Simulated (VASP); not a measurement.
# YSi (Cmcm) in VASP: single point with PBE

Aim: the single point of YSi with PBE.

All numbers are computed with VASP 6.6.1; they aren't measurements. Logs are shortened: lines on timing, memory, paths and dates and some standing lists are left out, and cuts for length are marked.

### Step 1. Starting point

It takes space group Cmcm (No. 63, orthorhombic). Conventional cell: a = 4.287 Å, b = 10.568 Å, c = 3.834 Å, α = 90.00°, β = 90.00°, γ = 90.00°. Y (site symmetry m2m) has 7 Si at 2.96 to 3.13 Å as nearest neighbours. Si (site symmetry m2m) is surrounded by 2 Si at 2.49 Å.

The cell is a database's computed one.

### Step 2. Single point, PBE

Input file INCAR:

```
PREC     = Accurate       # precision mode
ENCUT    = 520            # plane-wave cutoff, eV
EDIFF    = 1E-7           # SCF threshold, eV
ISMEAR   = 0              # smearing method
SIGMA    = 0.1            # smearing width, eV
LREAL    = F              # projectors in reciprocal space
LASPH    = T              # aspherical terms in the spheres
NELM     = 100            # most SCF steps
ALGO     = Fast           # electronic algorithm
ISIF     = 2              # what is computed and relaxed
LWAVE    = F              # write WAVECAR
LCHARG   = T              # write CHGCAR
GGA      = PE             # functional
LELF     = T              # ELF
LVHAR    = T            
NBANDS   = 23             # bands
```

Input file KPOINTS:

```
Automatic mesh
0
Gamma
  4 4 4
```

Input file POSCAR:

```
YSi
1.0
    2.1432991000     -5.2837739000      0.0000000000
    2.1432991000      5.2837739000      0.0000000000
    0.0000000000      0.0000000000      3.8336548800
Y Si
2 2
Direct
    0.1406278200      0.8593722000      0.2500000000
    0.8593722000      0.1406278200      0.7500000000
    0.4244761200      0.5755238500      0.2500000000
    0.5755238500      0.4244761200      0.7500000000
```

Potentials or basis: VASP PAW PBE potentials, release 64 (Y_sv, Si).

Run with:

```bash
> cat potpaw_PBE.64/Y_sv/POTCAR potpaw_PBE.64/Si/POTCAR > POTCAR
> mpirun -np 1 vasp_std > vasp.out
```

OUTCAR:

```text
PREC = Accurate
   ENCUT = 520
   EDIFF = 1E-7
   ISMEAR = 0
   LREAL = F
   LASPH = T
   NELM = 100
   ISIF = 2
   GGA = PE

 ion  position               nearest neighbor table
   1  0.141  0.859  0.250-   4 2.96   4 2.96   4 2.96   4 2.96   3 3.00   3 3.13   3 3.13   2 3.54
                             2 3.54   2 3.69   2 3.69   2 3.69   2 3.69
   2  0.859  0.141  0.750-   3 2.96   3 2.96   3 2.96   3 2.96   4 3.00   4 3.13   4 3.13   1 3.54
                             1 3.54   1 3.69   1 3.69   1 3.69   1 3.69
   3  0.424  0.576  0.250-   4 2.49   4 2.49   2 2.96   2 2.96   2 2.96   2 2.96   1 3.00   1 3.13
                             1 3.13
   4  0.576  0.424  0.750-   3 2.49   3 2.49   1 2.96   1 2.96   1 2.96   1 2.96   2 3.00   2 3.13
                             2 3.13

  LATTYP: Found a base centered orthorhombic cell.
 ALAT       =     4.2865982000
 B/A-ratio  =     2.4652527032
 C/A-ratio  =     0.8943350184

  Lattice vectors:

 A1 = (   2.1432991000,  -5.2837739000,   0.0000000000)
 A2 = (   2.1432991000,   5.2837739000,   0.0000000000)
 A3 = (   0.0000000000,   0.0000000000,   3.8336548800)

Analysis of symmetry for initial positions (statically):
=====================================================================
 Subroutine PRICEL returns:
 Original cell was already a primitive cell.

 Routine SETGRP: Setting up the symmetry group for a
 base centered orthorhombic supercell.

 Subroutine GETGRP returns: Found  8 space group operations
 (whereof  4 operations were pure point group operations)
 out of a pool of  8 trial point group operations.

The static configuration has the point symmetry C_2h.
 The point group associated with its full space group is D_2h.

Analysis of symmetry for dynamics (positions and initial velocities):
=====================================================================
 Subroutine PRICEL returns:
 Original cell was already a primitive cell.

 Routine SETGRP: Setting up the symmetry group for a
 base centered orthorhombic supercell.

 Subroutine GETGRP returns: Found  8 space group operations
 (whereof  4 operations were pure point group operations)
 out of a pool of  8 trial point group operations.

The dynamic configuration has the point symmetry C_2h.
 The point group associated with its full space group is D_2h.

 Subroutine INISYM returns: Found  8 space group operations
 (whereof  4 operations are pure point group operations),
 and found     1 'primitive' translations

----------------------------------------------------------------------------------------

                                     Primitive cell

  volume of cell :      86.8300

  direct lattice vectors                    reciprocal lattice vectors
     2.143299100 -5.283773900  0.000000000     0.233285219 -0.094629333  0.000000000
     2.143299100  5.283773900  0.000000000     0.233285219  0.094629333  0.000000000
     0.000000000  0.000000000  3.833654880     0.000000000  0.000000000  0.260847685

  length of vectors
     5.701929293  5.701929293  3.833654880     0.251747302  0.251747302  0.260847685

  position of ions in fractional coordinates (direct lattice)
     0.140627820  0.859372200  0.250000000
     0.859372200  0.140627820  0.750000000
     0.424476120  0.575523850  0.250000000
     0.575523850  0.424476120  0.750000000

  ion indices of the primitive-cell ions
   primitive index   ion index
                 1           1
                 2           2
                 3           3
                 4           4

----------------------------------------------------------------------------------------

 KPOINTS: Automatic mesh

Automatic generation of k-mesh.
 Grid dimensions read from file:
 generate k-points for:    4    4    4

 Generating k-lattice:

  Cartesian coordinates                     Fractional coordinates (reciprocal lattice)
     0.058321305 -0.023657333  0.000000000     0.250000000  0.000000000  0.000000000
     0.058321305  0.023657333  0.000000000     0.000000000  0.250000000  0.000000000
     0.000000000  0.000000000  0.065211921     0.000000000  0.000000000  0.250000000

  Length of vectors
     0.062936826  0.062936826  0.065211921

  Shift w.r.t. Gamma in fractional coordinates (k-lattice)
     0.000000000  0.000000000  0.000000000

 Subroutine IBZKPT returns following result:
 ===========================================

 Found     21 irreducible k-points:

 Following reciprocal coordinates:
            Coordinates               Weight
  0.000000  0.000000  0.000000      1.000000
  0.250000 -0.000000  0.000000      4.000000
  0.500000 -0.000000  0.000000      2.000000
  0.250000  0.250000  0.000000      2.000000
  0.500000  0.250000  0.000000      4.000000
 -0.250000  0.250000  0.000000      2.000000
[... 13 lines left out ...]
 -0.250000  0.250000  0.500000      2.000000
  0.500000  0.500000  0.500000      1.000000
   k-points           NKPTS =     21   k-points in BZ     NKDIM =     21   number of bands    NBANDS=     23
   number of dos      NEDOS =    301   number of ions     NIONS =      4
   total plane-waves  NPLWV =  52920
   dimension x,y,z NGX =    42 NGY =   42 NGZ =   30
   dimension x,y,z NGXF=    84 NGYF=   84 NGZF=   60
   ions per type =               2   2
   NGX,Y,Z   is equivalent  to a cutoff of  12.25, 12.25, 13.01 a.u.
   NGXF,Y,Z  is equivalent  to a cutoff of  24.49, 24.49, 26.02 a.u.
 SYSTEM =  unknown system
   PREC   = accura    normal or accurate (medium, high low for compatibility)
   ISTART =      0    job   : 0-new  1-cont  2-samecut
   ICHARG =      2    charge: 1-file 2-atom 10-const
   ISPIN  =      1    spin polarized calculation?
   LNONCOLLINEAR =      F non collinear calculations
   LSORBIT =      F    spin-orbit coupling
   LASPH  =      T    aspherical Exc in radial PAW
   ENCUT  =  520.0 eV  38.22 Ry    6.18 a.u.  10.60 10.60  7.13*2*pi/ulx,y,z
   NELM   =    100;   NELMIN=  2; NELMDL= -5     # of ELM steps
   EDIFF  = 0.1E-06   stopping-criterion for ELM
   LREAL  =      F    real-space projection
   EDIFFG = 0.1E-05   stopping-criterion for IOM
   NSW    =      0    number of steps for IOM
   IBRION =     -1    ionic relax: 0-MD 1-quasi-New 2-CG
   NFREE  =      0    steps in history (QN), initial steepest desc. (CG)
   ISIF   =      2    stress and relaxation
   ISYM   =      2    0-nonsym 1-usesym 2-fastsym
   POTIM  = 0.5000    time-step for ionic-motion
   TEBEG  =    0.0;   TEEND  =   0.0 temperature during run
   PSTRESS=    0.0 pullay stress
   NELECT =      30.0000    total number of electrons
   NUPDOWN=      -1.0000    fix difference up-down
   EMIN   =  10.00;   EMAX   =-10.00  energy-range for DOS
   EFERMI =   0.00;   METHOD = LEGACY
   ISMEAR =     0;   SIGMA  =   0.10  broadening in eV -4-tet -1-fermi 0-gaus
   EFERMI_NEDOS =   21; number of points for ismear=-14 and -15
   IALGO  =     68    algorithm
   IMIX   =      4    mixing-type and parameters
     AMIX     =   0.40;   BMIX     =  1.00
     AMIX_MAG =   1.60;   BMIX_MAG =  1.00
  volume/ion in A,a.u.               =      21.71       146.49
  Fermi-wavevector in a.u.,A,eV,Ry     =   1.148749  2.170821 17.954586  1.319625
  Thomas-Fermi vector in A             =   2.285423
   LORBIT       =      0    0 simple, 1 ext, 2 COOP (PROOUT), +10 PAW based schemes
   GGA     = PE    functional components
   LHFCALC =     F    Hartree Fock is set to
   AEXX    =    0.0000 exact exchange contribution
   IVDW    =     0    specifies the selected vdW correction
   LEPSILON=     F    determine dielectric tensor
   LRPA    =     F    only Hartree local field effects (RPA)
 non-spin polarized calculation
 RMM-DIIS sequential band-by-band and
 Gauss-broadening in eV      SIGMA  =   0.10
  energy-cutoff  :      520.00
  volume of cell :       86.83
 maximum number of plane-waves:      2354
   NGX = 21   NGY = 21   NGZ = 15

 number of electron      29.9999999 magnetization

 Free energy of the ion-electron system (eV)
  ---------------------------------------------------
  ext. energy  EPLUGINS =         0.00000000
  ---------------------------------------------------
  free energy    TOTEN  =       -27.18274501 eV

  energy without entropy =      -27.17640405  energy(sigma->0) =      -27.17957453

 E-fermi :   5.4371     XC(G=0): -10.3283

 val. band max:        5.3635379350   @ k =   0.5000   0.2500   0.5000
 cond. band min:       5.4986932069   @ k =   0.5000   0.5000   0.5000
 fundamental gap:      0.1351552719
 Fermi energy:         5.4371252837

 k-point     1 :       0.0000    0.0000    0.0000
  band No.  band energies     occupation
      1     -36.7508      2.00000
      2     -36.6918      2.00000
      3     -16.9984      2.00000
      4     -16.8034      2.00000
      5     -16.7492      2.00000
      6     -16.7268      2.00000
[... 15 lines left out ...]
     22       8.8345      0.00000
     23       9.0966      0.00000

 k-point     2 :       0.2500   -0.0000    0.0000
  band No.  band energies     occupation
      1     -36.7430      2.00000
      2     -36.6971      2.00000
      3     -16.9822      2.00000
      4     -16.8615      2.00000
      5     -16.7536      2.00000
      6     -16.7266      2.00000
[... 15 lines left out ...]
     22       9.9795      0.00000
     23      10.6971      0.00000

 k-point     3 :       0.5000   -0.0000    0.0000
  band No.  band energies     occupation
      1     -36.7324      2.00000
      2     -36.7052      2.00000
      3     -16.9766      2.00000
      4     -16.9258      2.00000
      5     -16.7480      2.00000
      6     -16.6957      2.00000
[... 15 lines left out ...]
     22       9.1444      0.00000
     23       9.3267      0.00000

 k-point     4 :       0.2500    0.2500    0.0000
  band No.  band energies     occupation
      1     -36.7324      2.00000
      2     -36.7052      2.00000
      3     -17.0032      2.00000
      4     -16.8640      2.00000
      5     -16.7951      2.00000
      6     -16.6957      2.00000
[... 15 lines left out ...]
     22      10.0146      0.00000
     23      10.2479      0.00000

 k-point     5 :       0.5000    0.2500    0.0000
  band No.  band energies     occupation
      1     -36.7299      2.00000
      2     -36.7103      2.00000
      3     -16.9568      2.00000
      4     -16.8544      2.00000
      5     -16.7462      2.00000
      6     -16.6884      2.00000
[... 15 lines left out ...]
     22       9.4859      0.00000
     23       9.7070      0.00000

 k-point     6 :      -0.2500    0.2500    0.0000
  band No.  band energies     occupation
      1     -36.7423      2.00000
      2     -36.7004      2.00000
      3     -16.9499      2.00000
      4     -16.8337      2.00000
      5     -16.7244      2.00000
      6     -16.6961      2.00000
[... 15 lines left out ...]
     22       8.8651      0.00000
     23       9.2076      0.00000

 k-point     7 :       0.5000    0.5000    0.0000
  band No.  band energies     occupation
      1     -36.7234      2.00000
      2     -36.7193      2.00000
      3     -16.8638      2.00000
      4     -16.8542      2.00000
      5     -16.7522      2.00000
      6     -16.6753      2.00000
[... 275 lines left out ...]
     22      10.3166      0.00000
     23      10.5639      0.00000

 k-point    18 :       0.2500    0.2500    0.5000
  band No.  band energies     occupation
      1     -36.7090      2.00000
      2     -36.7090      2.00000
      3     -16.9373      2.00000
      4     -16.9373      2.00000
      5     -16.7990      2.00000
      6     -16.7990      2.00000
[... 15 lines left out ...]
     22      10.4928      0.00000
     23      10.7217      0.00000

 k-point    19 :       0.5000    0.2500    0.5000
  band No.  band energies     occupation
      1     -36.7101      2.00000
      2     -36.7101      2.00000
      3     -16.9708      2.00000
      4     -16.9708      2.00000
      5     -16.7802      2.00000
      6     -16.7802      2.00000
[... 15 lines left out ...]
     22      10.1221      0.00000
     23      10.7015      0.00000

 k-point    20 :      -0.2500    0.2500    0.5000
  band No.  band energies     occupation
      1     -36.7113      2.00000
      2     -36.7113      2.00000
      3     -16.9539      2.00000
      4     -16.9539      2.00000
      5     -16.7426      2.00000
      6     -16.7426      2.00000
[... 15 lines left out ...]
     22       9.8776      0.00000
     23      10.6598      0.00000

 k-point    21 :       0.5000    0.5000    0.5000
  band No.  band energies     occupation
      1     -36.7113      2.00000
      2     -36.7113      2.00000
      3     -17.0078      2.00000
      4     -17.0078      2.00000
      5     -16.7429      2.00000
      6     -16.7429      2.00000
[... 15 lines left out ...]
     22      10.7311      0.00000
     23      10.7762      0.00000

------------------------ aborting loop because EDIFF is reached ----------------------------------------

  FORCE on cell =-STRESS in cart. coord.  units (eV):
  Direction    XX          YY          ZZ          XY          YZ          ZX
  --------------------------------------------------------------------------------------
  -------------------------------------------------------------------------------------
  Total       -0.1383342     -0.2572492      0.3107579      0.0000000      0.0000000      0.0000000
  in kB       -2.5525250     -4.7467301      5.7340664      0.0000000      0.0000000      0.0000000
  external PRESSURE =      -0.5217296 kB  Pullay stress =       0.0000000 kB

 VOLUME and BASIS-vectors are now :
 -----------------------------------------------------------------------------
  energy-cutoff  :      520.00
  volume of cell :       86.83
      direct lattice vectors                 reciprocal lattice vectors
     2.143299100 -5.283773900  0.000000000     0.233285219 -0.094629333  0.000000000
     2.143299100  5.283773900  0.000000000     0.233285219  0.094629333  0.000000000
     0.000000000  0.000000000  3.833654880     0.000000000  0.000000000  0.260847685

 POSITION                                       TOTAL-FORCE (eV/Angst)
 -----------------------------------------------------------------------------------
      2.14330      3.79768      0.95841         0.000000      0.064392      0.000000
      2.14330     -3.79768      2.87524         0.000000     -0.064392      0.000000
      2.14330      0.79810      0.95841         0.000000      0.041682      0.000000
      2.14330     -0.79810      2.87524         0.000000     -0.041682      0.000000
 -----------------------------------------------------------------------------------
    total drift:                               -0.000029     -0.000009     -0.000000

  FREE ENERGIE OF THE ION-ELECTRON SYSTEM (eV)
  ---------------------------------------------------
  free  energy   TOTEN  =       -27.1827450085 eV

  energy  without entropy=      -27.1764040455  energy(sigma->0) =      -27.17957453
```

Run time: 93 s. Hardware: 1 thread of Intel Xeon Platinum 8488C (Sapphire Rapids), shared host; peak memory 0.25 GiB.

What came out:

```
Free energy            : -27.1827 eV
Pressure               : -0.1 GPa
Largest force          : 0.064 eV/Å
Band gap on the k mesh : none (metal or under the smearing width)
```

Forces in eV/Å, atoms in the order of the input:
```
Y    0.000  0.064  0.000
Y    0.000 -0.064  0.000
Si   0.000  0.042  0.000
Si   0.000 -0.042  0.000
```

Caveat: the k mesh is coarse (spacing up to 0.41 Å⁻¹), so the values aren't converged.
